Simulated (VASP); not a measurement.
The system is CeNiAsO.

```
CELL_PARAMETERS angstrom
4.01454 0.00000 0.00000
0.00000 4.01454 0.00000
0.00000 0.00000 7.90723
ATOMIC_POSITIONS crystal
Ce 0.50000 0.00000 0.15474
Ce 0.00000 0.50000 0.84526
As 0.50000 0.00000 0.64863
As 0.00000 0.50000 0.35137
Ni 0.50000 0.50000 0.50000
Ni 0.00000 0.00000 0.50000
O 0.50000 0.50000 0.00000
O 0.00000 0.00000 0.00000
```

The cell is a database's computed one.

```yaml
Program: VASP 6.6.1
Task: relaxation of cell and atoms
Functional: PBE
Potentials_or_basis: VASP PAW PBE potentials, release 64 (Ce, As, Ni, O)
Cutoff: 600 eV
k_mesh: 5 × 5 × 3
Occupations: fermi-dirac, width 0.05 eV
Spin: collinear spin, ferromagnetic start
Starting_moments: "[1.0, 1.0, 0.0, 0.0, 1.0, 1.0, 0.0, 0.0] μB"
```

At the start: pressure 1.1 GPa; volume 15.93 Å³/atom.

Problem. How do energy, volume and symmetry change on relaxing?

Solution. Over 11 steps the energy falls by 3.3 meV/atom and the volume is 16.02 Å³/atom (+0.5 %); space group P4/nmm (No. 129, to 0.05 Å); moment 0.00 μB per cell.

The path:
| step | energy change (eV) | largest force (eV/Å) | pressure (GPa) | volume (Å³) |
| --- | --- | --- | --- | --- |
| 1 | 0.0000 | 0.4696 | 1.07 | 127.44 |
| 2 | -0.0140 | 0.2033 | -1.24 | 129.42 |
| 3 | -0.0147 | 0.1864 | -0.83 | 129.06 |
| 4 | -0.0242 | 0.0646 | -0.19 | 128.42 |
| 5 | -0.0248 | 0.0842 | 0.00 | 128.22 |
| 6 | -0.0260 | 0.0309 | -0.03 | 128.14 |
| 7 | -0.0264 | 0.0212 | -0.05 | 128.07 |
| 8 | -0.0264 | 0.0237 | -0.04 | 128.07 |
| 9 | -0.0266 | 0.0031 | 0.13 | 127.97 |
| 10 | -0.0266 | 0.0039 | 0.11 | 127.97 |
| 11 | -0.0267 | 0.0028 | 0.05 | 128.13 |

Final structure:
```
Ce As Ni O
1.0
     4.00312    0.00000    0.00000
     0.00000    4.00312    0.00000
     0.00000    0.00000    7.99565
Ce As Ni O
2 2 2 2
Direct
  0.50000 0.00000 0.15301
  0.00000 0.50000 0.84699
  0.50000 0.00000 0.65466
  0.00000 0.50000 0.34534
  0.50000 0.50000 0.50000
  0.00000 0.00000 0.50000
  0.50000 0.50000 0.00000
  0.00000 0.00000 0.00000
```

Caveat: the magnetic or orbital state may not be the lowest; without U or exact exchange the f levels are misplaced, which can close gaps and shift moments and volumes.

The PBE cell relaxation behind this (8 atoms in its input) took 14 min (wall time) on one MPI rank of Intel Xeon 6975P-C (Granite Rapids). Command: `mpirun -np 1 vasp_std > vasp.out`. The host was shared, so the time is rough.
